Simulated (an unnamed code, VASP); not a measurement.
# Al2O3 (partly crystallised Al2O3): VASP beside the unnamed code

One calculation is typed for both programs; each brings its own data sets. How far apart do they land? Of the first pair: The structure shown is the start of the unnamed-code relaxation below; VASP solves that cell, so the two are compared at the walk's first step.

Program: the unnamed code. Level of theory: plane waves, with VASP 6.6.1 beside it; PBE. Results are calculated unless marked as measured.

### Step 1. Set-up

The cell holds 155 atoms: 62 Al and 93 O. Its edges and angles: a = 10.971 Å, b = 10.781 Å, c = 11.661 Å, α = 87.5°, β = 90.1°, γ = 93.6°. As first built, before any earlier steps moved the atoms or strained the cell (in the runner's words): 155 atoms (62 Al, 93 O) placed at random at 3.6 g/cm^3, melted at 5000 K for 10 ps at fixed volume with the Morse and Coulomb pair potential with partial charges (Pedone, Malavasi, Menziani, Cormack and Segre, J. Phys. Chem. B 110, 11780 (2006)). Quenched from 5000 K to 300 K at 20 K/ps and fixed volume, held 5 ps, then minimised at fixed cell.

### Step 2. The unnamed code: relaxation, PBE

The unnamed code runs on its PAW soft_1 files.

The two programs are compared at the cell with which this relaxation starts, whose forces are those of its first step.

File input.yaml:

```yaml
crystal:
  lattice:
    - [10.96534, -0.34086, -0.00839]
    - [-0.34086, 10.77284, 0.24128]
    - [-0.00839, 0.24128, 11.65885]
  atoms:
    - { symbol: Al, position: [0.27093, 0.78579, 0.2634] }
    - { symbol: Al, position: [0.60728, 0.65892, 0.36196] }
    - { symbol: Al, position: [0.83733, 0.15184, 0.60355] }
    - { symbol: Al, position: [0.99559, 0.81556, 0.48934] }
    - { symbol: Al, position: [0.53852, 0.49511, 0.58429] }
    - { symbol: Al, position: [0.41812, 0.46189, 0.13776] }
    - { symbol: Al, position: [0.76241, 0.26805, 0.911] }
    - { symbol: Al, position: [0.12076, 0.04509, 0.12958] }
    - { symbol: Al, position: [0.47092, 0.1121, 0.86493] }
    - { symbol: Al, position: [0.95526, 0.39254, 0.77031] }
    - { symbol: Al, position: [0.97447, 0.67168, 0.78103] }
    - { symbol: Al, position: [0.81998, 0.65191, 0.60983] }
    - { symbol: Al, position: [0.59916, 0.59814, 0.00695] }
    - { symbol: Al, position: [0.3631, 0.54264, 0.44959] }
    - { symbol: Al, position: [0.67136, 0.52123, 0.77035] }
    - { symbol: Al, position: [0.15761, 0.97961, 0.37723] }
    - { symbol: Al, position: [0.88864, 0.04906, 0.3292] }
    - { symbol: Al, position: [0.81601, 0.40988, 0.59851] }
    - { symbol: Al, position: [0.49402, 0.75765, 0.14536] }
    - { symbol: Al, position: [0.47731, 0.3672, 0.88334] }
    - { symbol: Al, position: [0.65379, 0.00703, 0.74291] }
    - { symbol: Al, position: [0.93293, 0.04304, 0.85393] }
    - { symbol: Al, position: [0.18652, 0.18567, 0.81168] }
    - { symbol: Al, position: [0.55267, 0.75775, 0.61915] }
    - { symbol: Al, position: [0.5637, 0.24557, 0.11253] }
    - { symbol: Al, position: [0.84307, 0.89235, 0.64979] }
    - { symbol: Al, position: [0.09937, 0.0449, 0.62679] }
    - { symbol: Al, position: [0.18976, 0.45812, 0.86179] }
    - { symbol: Al, position: [0.77216, 0.26183, 0.36302] }
    - { symbol: Al, position: [0.30149, 0.68301, 0.99898] }
[... 119 atom lines left out ...]
    - { symbol: O, position: [0.5254, 0.12204, 0.20842] }
    - { symbol: O, position: [0.3029, 0.55613, 0.10343] }
    - { symbol: O, position: [0.13363, 0.40261, 0.23221] }
    - { symbol: O, position: [0.31111, 0.06445, 0.10577] }
    - { symbol: O, position: [0.99838, 0.16464, 0.58139] }
    - { symbol: O, position: [0.6708, 0.62997, 0.87429] }
kpoints:
  mp_grid: { grid: [1, 1, 1] }
hamiltonian:
  xc: pbe
  pseudopotentials: { kind: paw, paw: { folder: soft_1 } }
scf:
  occupations: { method: fixed }
output:
  forces: true
  eigenvalues: true
  stress: true
relax:
  f_tol: 0.05
  max_steps: 70
```

Launch:

```sh
dft run input.yaml --threads 4 --pin off --max-ram 8192MiB --backend cpu --events-out ev --progress --plain --runs-dir out
```

Numbers of over 12 decimals in the logs are rounded to 6 here.

Output:

```text
Warning: output.stress: scf.convergence.dr2_threshold = 1e-7 eV (the SCF's general default) is looser than the 1.08e-8 eV advised for a printed stress (1e-10 eV for each atom of the cell: 155, of which 108 are counted). What an SCF threshold leaves in a stress goes as its square root, and in the free energy as the threshold itself, and one threshold admits the most on a small cell: [figures from the program's tests c [...]
Engine: dft, x86_64-unknown-linux-gnu
Pseudopotentials: kind: paw
Pseudopotential: Al, paw, valence charge 3, recommended cutoff 420 eV (normal), soft_1/Al.paw
Pseudopotential: O, paw, valence charge 6, recommended cutoff 420 eV (normal), soft_1/O.paw
Functional definition: PBE
  parameter kappa = 0.804
  parameter beta = 0.066725
  exchange = pbe_x(kappa = kappa, mu = beta*pi^2/3)
  correlation = pbe_c(beta = beta)
Crystal: 155 atoms, lattice volume = 1375.243 Å³
Basis set: ecut = 420 eV, 26865 PW (Γ), exchange–correlation on 150×150×160 points (8 copies of the dense FFT grid, shifted against one another)
Bands: 527, of which v1, the nominal top of the filled ones, is band 372 counted from 1 (371 counted from 0)
Symmetry: 1 space group operations
Space group: P1 (ITA 1), of the structure as read, at distance tolerance 1.1e-4 Å
k-points: 1
Non-local potential: Al, projectors of the file, l = 0: 2, l = 1: 2, l = 2: 1
Non-local potential: O, projectors of the file, l = 0: 2, l = 1: 2, l = 2: 1
PAW form: soft (Blöchl's): semilocal exchange-correlation on the pseudo side does not see the compensation charge
PAW one-centre angular grid: Al, 110 points (default); XC on 64 Gauss nodes
PAW one-centre angular grid: O, 110 points (default); XC on 64 Gauss nodes
Initial density: superposition of atomic densities (chi_scale 0.1, normalization cell, long waves kept (reshape's long-wave potential 0.07 eV rms))
Initial wavefunctions: pseudopotential atomic-orbital guess
Functional: x = pbe(κ = 0.804, μ = 0.219515), c = pbe(β = 0.066725)
SCF iter   1: F=—  HF=-86381.268275 eV  |F-HF|=—  |Δ(HF+E_count)|=         —  Δρ=1.39e-1  dr2=2.51e2  ethr=3.10e-3  ⟨swp⟩=5.0  Hψ=1811  notcnv=0  defer=151
preconditioner: auto → Resta (q_TF=auto, 2.463 Å⁻¹)  ε∞=3.2  [insulator: Δε(μ)=6.360 eV  Ē_g=18.287 eV  n_scr=354 (ndim 8)  ℏωp=27.3 eV  f_vac=0.000  ε∞_Penn≈3.2]
SCF iter   2: F=—  HF=-86313.660855 eV  |F-HF|=—  |Δ(HF+E_count)|=    6.76e1  Δρ=4.48e-2  dr2=1.51e1  ethr=3.10e-3  ⟨swp⟩=3.0  Hψ=990  notcnv=0  defer=152
SCF iter   3: F=—  HF=-86311.239243 eV  |F-HF|=—  |Δ(HF+E_count)|=    2.42e0  Δρ=2.28e-2  dr2=4.41e0  ethr=2.03e-3  ⟨swp⟩=2.0  Hψ=609  notcnv=0  defer=153
SCF iter   4: F=—  HF=-86311.054997 eV  |F-HF|=—  |Δ(HF+E_count)|=   1.84e-1  Δρ=3.37e-3  dr2=1.07e-1  ethr=5.93e-4  ⟨swp⟩=3.0  Hψ=753  notcnv=0  defer=153
SCF iter   5: F=—  HF=-86311.059576 eV  |F-HF|=—  |Δ(HF+E_count)|=   4.58e-3  Δρ=1.30e-3  dr2=1.53e-2  ethr=1.44e-5  ⟨swp⟩=3.0  Hψ=746  notcnv=0  defer=153
SCF iter   6: F=—  HF=-86311.069752 eV  |F-HF|=—  |Δ(HF+E_count)|=   1.02e-2  Δρ=3.47e-4  dr2=1.40e-3  ethr=2.06e-6  ⟨swp⟩=2.0  Hψ=881  notcnv=0  defer=153
SCF iter   7: F=—  HF=-86311.071213 eV  |F-HF|=—  |Δ(HF+E_count)|=   1.46e-3  Δρ=2.08e-4  dr2=4.42e-4  ethr=1.88e-7  ⟨swp⟩=2.0  Hψ=754  notcnv=0  defer=153
SCF iter   8: F=-86311.071219 eV  HF=-86311.071208 eV  |F-HF|=1.17e-5  |Δ(HF+E_count)|=   4.91e-6  Δρ=3.44e-5  dr2=1.59e-5  ethr=8.40e-9  ⟨swp⟩=21.0  Hψ=4098  notcnv=0
SCF 1 converged in 8 iterations: F = -86311.071219 eV  dr2 = 1.59e-5
  greatest PAW one-centre occupation: 0.869 electrons in one spin orbital (limit 2), on the O atom at site 78 (counted from 0), in its partial waves of l = 0
relax step   1: F+E_penalty+E_count = -86311.07121947 eV  Δ(F+E_penalty+E_count) = +0.000e0 eV  max|allowed force component| = 6.119e-1 eV/Å  Δτ_max = 0.0000 Å  (8 SCF iters, dr2 threshold 6.25e-5 eV, accepted)
Initial density: handed on by an earlier stage of this run
Initial wavefunctions: those handed on with the density
[...]
- { symbol: Al, position: [0.721097, 0.898877, 0.446396] }
    - { symbol: Al, position: [0.639907, 0.017756, 0.236602] }
    - { symbol: Al, position: [0.297797, 0.950441, 0.998145] }
    - { symbol: Al, position: [0.022088, 0.292259, 0.986725] }
    - { symbol: Al, position: [0.635947, 0.260500, 0.725103] }
    - { symbol: Al, position: [0.367464, 0.090938, 0.246859] }
    - { symbol: Al, position: [0.776284, 0.767720, 0.899161] }
    - { symbol: Al, position: [0.206416, 0.820660, 0.769818] }
    - { symbol: Al, position: [0.477463, 0.839735, 0.859667] }
    - { symbol: Al, position: [0.300565, 0.213350, 0.018499] }
    - { symbol: Al, position: [0.353703, 0.346356, 0.691429] }
    - { symbol: Al, position: [0.137428, 0.539446, 0.116929] }
    - { symbol: Al, position: [0.360841, 0.604148, 0.734478] }
    - { symbol: Al, position: [0.028606, 0.799625, 0.984806] }
    - { symbol: O, position: [0.886774, 0.393638, 0.919040] }
    - { symbol: O, position: [0.163463, 0.826393, 0.463851] }
    - { symbol: O, position: [0.833497, 0.756652, 0.742001] }
    - { symbol: O, position: [0.554524, 0.377501, 0.218007] }
    - { symbol: O, position: [0.665693, 0.894004, 0.629361] }
    - { symbol: O, position: [0.800450, 0.049289, 0.476571] }
    - { symbol: O, position: [0.893994, 0.895879, 0.932853] }
    - { symbol: O, position: [0.647507, 0.624758, 0.640826] }
    - { symbol: O, position: [0.300136, 0.096594, 0.889522] }
    - { symbol: O, position: [0.476020, 0.479547, 0.749597] }
    - { symbol: O, position: [0.831075, 0.519234, 0.722767] }
    - { symbol: O, position: [0.994903, 0.666473, 0.610223] }
    - { symbol: O, position: [0.467951, 0.738981, 0.746958] }
    - { symbol: O, position: [0.831269, 0.288484, 0.505498] }
    - { symbol: O, position: [0.481645, 0.990939, 0.747234] }
    - { symbol: O, position: [0.905927, 0.658211, 0.931138] }
    - { symbol: O, position: [0.519426, 0.768953, 0.285314] }
    - { symbol: O, position: [0.473288, 0.224288, 0.982928] }
    - { symbol: O, position: [0.232188, 0.700089, 0.671591] }
    - { symbol: O, position: [0.950947, 0.038909, 0.172163] }
    - { symbol: O, position: [0.649993, 0.391460, 0.626460] }
    - { symbol: O, position: [0.544570, 0.597627, 0.165762] }
    - { symbol: O, position: [0.542743, 0.517193, 0.419347] }
    - { symbol: O, position: [0.346958, 0.710689, 0.389913] }
[...]
- { symbol: O, position: [0.660928, 0.137624, 0.625767] }
    - { symbol: O, position: [0.130864, 0.936547, 0.015427] }
    - { symbol: O, position: [0.524550, 0.131182, 0.211448] }
    - { symbol: O, position: [0.302703, 0.558413, 0.103666] }
    - { symbol: O, position: [0.134011, 0.400113, 0.228943] }
    - { symbol: O, position: [0.309391, 0.062540, 0.106457] }
    - { symbol: O, position: [1.001941, 0.164454, 0.581318] }
    - { symbol: O, position: [0.668783, 0.632899, 0.874830] }
```

It took 92 s on 4 threads of Intel Xeon Platinum 8488C (Sapphire Rapids), shared host; peak memory 2.2 GiB.

### Step 3. VASP: single point, PBE, start cell, pair 1

The same cell, functional and mesh now go to VASP, with its own data sets.

Lines of VASP's logs that name or quote its potential files are left out.

File INCAR:

```
SYSTEM = Al2O3
PREC = Accurate
ENCUT = 520
EDIFF = 1E-06
NELM = 120
ISMEAR = 0
SIGMA = 0.01
LREAL = Auto
ALGO = Normal
GGA = PE
NBANDS = 480
LORBIT = 11
LWAVE = .FALSE.
LCHARG = .FALSE.
ISIF = 2
LASPH = .TRUE.
GGA_COMPAT = .FALSE.
EFERMI = MIDGAP
```

File POSCAR:

```
Al2O3
1.0
   10.9653400000     -0.3408600000     -0.0083900000
   -0.3408600000     10.7728400000      0.2412800000
   -0.0083900000      0.2412800000     11.6588500000
Al O
62 93
Direct
    0.2709313633      0.7857905397      0.2634031292
    0.6072804928      0.6589222971      0.3619576812
    0.8373311941      0.1518437465      0.6035490936
    0.9955912986      0.8155591847      0.4893428504
    0.5385210779      0.4951138832      0.5842906559
    0.4181170912      0.4618911853      0.1377634070
    0.7624123950      0.2680509154      0.9110007690
    0.1207582205      0.0450853233      0.1295783868
    0.4709171708      0.1120991507      0.8649312507
    0.9552611619      0.3925381287      0.7703077955
    0.9744706505      0.6716809241      0.7810300875
    0.8199770948      0.6519133527      0.6098273804
    0.5991642686      0.5981389003      0.0069482011
    0.3631019956      0.5426414529      0.4495913316
    0.6713636852      0.5212340952      0.7703477941
    0.1576125850      0.9796122383      0.3772294462
    0.8886439692      0.0490560770      0.3292022346
    0.8160104561      0.4098767422      0.5985111111
    0.4940176407      0.7576477701      0.1453607821
    0.4773107159      0.3671979069      0.8833381616
    0.6537898745      0.0070270431      0.7429111629
    0.9329336896      0.0430400461      0.8539300713
    0.1865239782      0.1856739915      0.8116808704
    0.5526669044      0.7577475296      0.6191526224
    0.5636988247      0.2455704328      0.1125306698
    0.8430672931      0.8923540471      0.6497867414
    0.0993735394      0.0449038168      0.6267856050
    0.1897601951      0.4581196279      0.8617879966
    0.7721595248      0.2618259101      0.3630208008
    0.3014855331      0.6830075424      0.9989778927
[... 119 atom lines left out ...]
    0.5253960767      0.1220382377      0.2084221589
    0.3029026008      0.5561293149      0.1034285947
    0.1336284025      0.4026070556      0.2322081605
    0.3111126831      0.0644514933      0.1057702414
    0.9983818784      0.1646390727      0.5813911585
    0.6708016320      0.6299732013      0.8742910400
```

File KPOINTS:

```
Automatic mesh
0
Gamma
1 1 1
0 0 0
```

Potentials, in the order of the species: Al and O (PBE family, release 64).

Launch:

```sh
export OMP_NUM_THREADS=3
mpirun -np 1 vasp_gam
```

Output:

```text
[banner, memory and clock lines left out]
running    1 mpi-ranks, on    1 nodes
[...]
Offloading initialized ...    1 GPUs detected
[...]
LDA part: xc-table for (Slater+PW92), standard interpolation
 POSCAR, INCAR and KPOINTS ok, starting setup
[...]
entering main loop
       N       E                     dE             d eps       ncg     rms          rms(c)
DAV:   1     0.648561006008E+04    0.64856E+04   -0.45207E+05   968   0.157E+03
DAV:   2    -0.772794200858E+03   -0.72584E+04   -0.70337E+04  1168   0.379E+02
DAV:   3    -0.127573976776E+04   -0.50295E+03   -0.49984E+03  1160   0.104E+02
DAV:   4    -0.128357130050E+04   -0.78315E+01   -0.78080E+01  1144   0.144E+01
[...]
DAV:  16    -0.114073102383E+04    0.13314E-04   -0.56688E-05  1152   0.189E-02    0.149E-02
DAV:  17    -0.114073102146E+04    0.23677E-05   -0.20966E-05  1152   0.112E-02    0.771E-03
DAV:  18    -0.114073102144E+04    0.18932E-07   -0.85659E-06  1056   0.513E-03
   1 F= -.11407310E+04 E0= -.11407310E+04  d E =0.000000E+00
```

Hardware: 1 × NVIDIA H100 80GB HBM3 (shared with other runs) with 1 MPI rank × 3 threads of AMD EPYC 7R13 (Zen 3), shared host.

OUTCAR, selected parts (step 3):

```text
  FREE ENERGIE OF THE ION-ELECTRON SYSTEM (eV)
  ---------------------------------------------------
  free  energy   TOTEN  =     -1140.7310214423 eV

  energy  without entropy=    -1140.7310214423  energy(sigma->0) =    -1140.73102144
```

The run ends at a pressure of 14.81 GPa, with forces up to 0.81 eV/Å.

### Step 4. Side by side

Known differences besides the potentials themselves: fixed occupations in the unnamed code, narrow Gaussian smearing in VASP; the cutoff is 420 eV in the unnamed code and 520 eV in VASP (PREC = Accurate, projectors in real space). Total energies have different zeros and are not compared.

Forces on 10 of the 155 atoms, those with the largest forces and the largest differences (eV/Å; atoms numbered as in POSCAR):

```tsv
atom	unnamed code x, y, z	VASP x, y, z
Al18	0.107, -0.051, 0.154	0.097, -0.048, 0.127
Al49	-0.102, -0.190, 0.151	-0.096, -0.223, 0.162
Al50	-0.065, 0.078, 0.094	-0.095, 0.082, 0.087
O106	-0.261, 0.322, -0.315	-0.267, 0.322, -0.330
O107	0.212, -0.155, 0.504	0.213, -0.158, 0.523
O110	-0.118, 0.483, -0.350	-0.118, 0.499, -0.353
O117	0.371, 0.466, -0.250	0.382, 0.457, -0.247
O124	-0.122, 0.365, 0.382	-0.121, 0.365, 0.394
O130	0.276, -0.612, -0.400	0.278, -0.616, -0.410
O131	-0.168, -0.575, 0.511	-0.185, -0.588, 0.520
```

The forces differ by 8.9 meV/Å r.m.s., which is 4.7 % of the r.m.s. force of 0.188 eV/Å (both taken over all components).

### Step 5. The unnamed code: relaxation, PBE

This run makes the geometry at which the two programs are then compared.

The structure compared here is the end of the unnamed-code relaxation.

This is the run of step 2 again, met here at its other cell.

### Step 6. VASP: single point, PBE, relaxed atoms in a fixed cell, pair 2

The same cell, functional and mesh now go to VASP, with its own data sets.

INCAR, as its differences from that of step 3:

```diff
@@ -2,3 +2,3 @@
 PREC = Accurate
-ENCUT = 520
+ENCUT = 600
 EDIFF = 1E-06
```

File POSCAR:

```
Al2O3
1.0
   10.9653400000     -0.3408600000     -0.0083900000
   -0.3408600000     10.7728400000      0.2412800000
   -0.0083900000      0.2412800000     11.6588500000
Al O
62 93
Direct
    0.2714300000      0.7860300000      0.2621700000
    0.6077300000      0.6606100000      0.3510000000
    0.8399600000      0.1505800000      0.6054800000
    0.0000400000      0.8112400000      0.4889100000
    0.5424100000      0.4974900000      0.5813800000
    0.4176400000      0.4645000000      0.1455600000
    0.7623400000      0.2659200000      0.9118800000
    0.1172300000      0.0422300000      0.1319000000
    0.4684100000      0.1107600000      0.8630600000
    0.9547300000      0.3928300000      0.7705600000
    0.9692100000      0.6695400000      0.7812400000
    0.8183800000      0.6528000000      0.6068900000
    0.6015500000      0.6012800000      0.0107300000
    0.3679100000      0.5440800000      0.4455600000
    0.6697800000      0.5225300000      0.7716500000
    0.1630300000      0.9771000000      0.3763700000
    0.9006600000      0.0576700000      0.3282300000
    0.8170000000      0.4106600000      0.5980200000
    0.4948100000      0.7645000000      0.1388100000
    0.4774100000      0.3680000000      0.8851900000
    0.6547300000      0.0057400000      0.7424400000
    0.9327700000      0.0366300000      0.8576200000
    0.1855800000      0.1842200000      0.8119800000
    0.5517800000      0.7598000000      0.6160800000
    0.5605900000      0.2537600000      0.1112400000
    0.8442500000      0.8915800000      0.6481400000
    0.1027200000      0.0444600000      0.6272100000
    0.1878900000      0.4574000000      0.8625700000
    0.7726900000      0.2605900000      0.3650700000
    0.2987400000      0.6851500000      0.9980200000
[... 119 atom lines left out ...]
    0.5245500000      0.1311800000      0.2114500000
    0.3027000000      0.5584100000      0.1036700000
    0.1340100000      0.4001100000      0.2289400000
    0.3093900000      0.0625400000      0.1064600000
    0.0019400000      0.1644500000      0.5813200000
    0.6687800000      0.6329000000      0.8748300000
```

KPOINTS is that of step 3.

Output:

```text
[... set-up lines as in an earlier step ...]
 entering main loop
       N       E                     dE             d eps       ncg     rms          rms(c)
DAV:   1     0.691669754516E+04    0.69167E+04   -0.48896E+05   968   0.176E+03
DAV:   2    -0.725561055239E+03   -0.76423E+04   -0.73879E+04  1184   0.396E+02
DAV:   3    -0.127247914444E+04   -0.54692E+03   -0.54346E+03  1160   0.109E+02
DAV:   4    -0.128129878789E+04   -0.88196E+01   -0.87938E+01  1136   0.153E+01
[...]
DAV:  16    -0.114205990922E+04    0.14765E-04   -0.64515E-05  1144   0.204E-02    0.187E-02
DAV:  17    -0.114205990558E+04    0.36462E-05   -0.31583E-05  1128   0.122E-02    0.703E-03
DAV:  18    -0.114205990582E+04   -0.24210E-06   -0.82574E-06  1088   0.501E-03
   1 F= -.11420599E+04 E0= -.11420599E+04  d E =0.000000E+00
```

OUTCAR, selected parts (step 6):

```text
  FREE ENERGIE OF THE ION-ELECTRON SYSTEM (eV)
  ---------------------------------------------------
  free  energy   TOTEN  =     -1142.0599058193 eV

  energy  without entropy=    -1142.0599058193  energy(sigma->0) =    -1142.05990582
```

The run ends at a pressure of 11.13 GPa, with forces up to 0.034 eV/Å.

### Step 7. Side by side

What differs besides the data sets and the points named for the pairs above, as far as they apply: the cutoff is 420 eV in the unnamed code and 600 eV in VASP (PREC = Accurate, projectors in real space). Total energies have different zeros and are not compared.

Compared:

```tsv
quantity	unnamed code	VASP	difference
pressure (GPa)	11.43	11.13	+0.30
gap on the k mesh (eV)	4.447	4.434	+0.014
```

The largest component of a force difference here is 26 meV/Å. A gap on the mesh is an upper bound, since the band edges may lie between its points.

### Step 8. Results

```json
{
  "r.m.s. force difference (single point, PBE, start cell, pair 1)": "8.9 meV/Å",
  "difference in gap on the k mesh (single point, PBE, relaxed atoms in a fixed cell, pair 2)": "0.014 eV",
  "r.m.s. force difference (single point, PBE, relaxed atoms in a fixed cell, pair 2)": "7.4 meV/Å"
}
```

What this shows: The r.m.s. force difference is 8.9 meV/Å (single point, PBE, start cell, pair 1), within the 12 meV/Å picked in this series as the mark of a large difference. How closely two codes agree says nothing of how well the functional describes the real material.

[Lines on the potential files, build, host, timing and source positions are cut from VASP's logs without a mark.]

[Logs are printed without paths, hosts, clocks, repeated set-up lines and the standing remarks that a program may print on its own settings, such as how far it seeks lower states.]

[Hosts, paths, dates, database ids (printed as entryN), source tags and the programs' standing remarks are cut or masked in the printed files.]

[VASP runs that did not converge can be left out without a line of their own.]
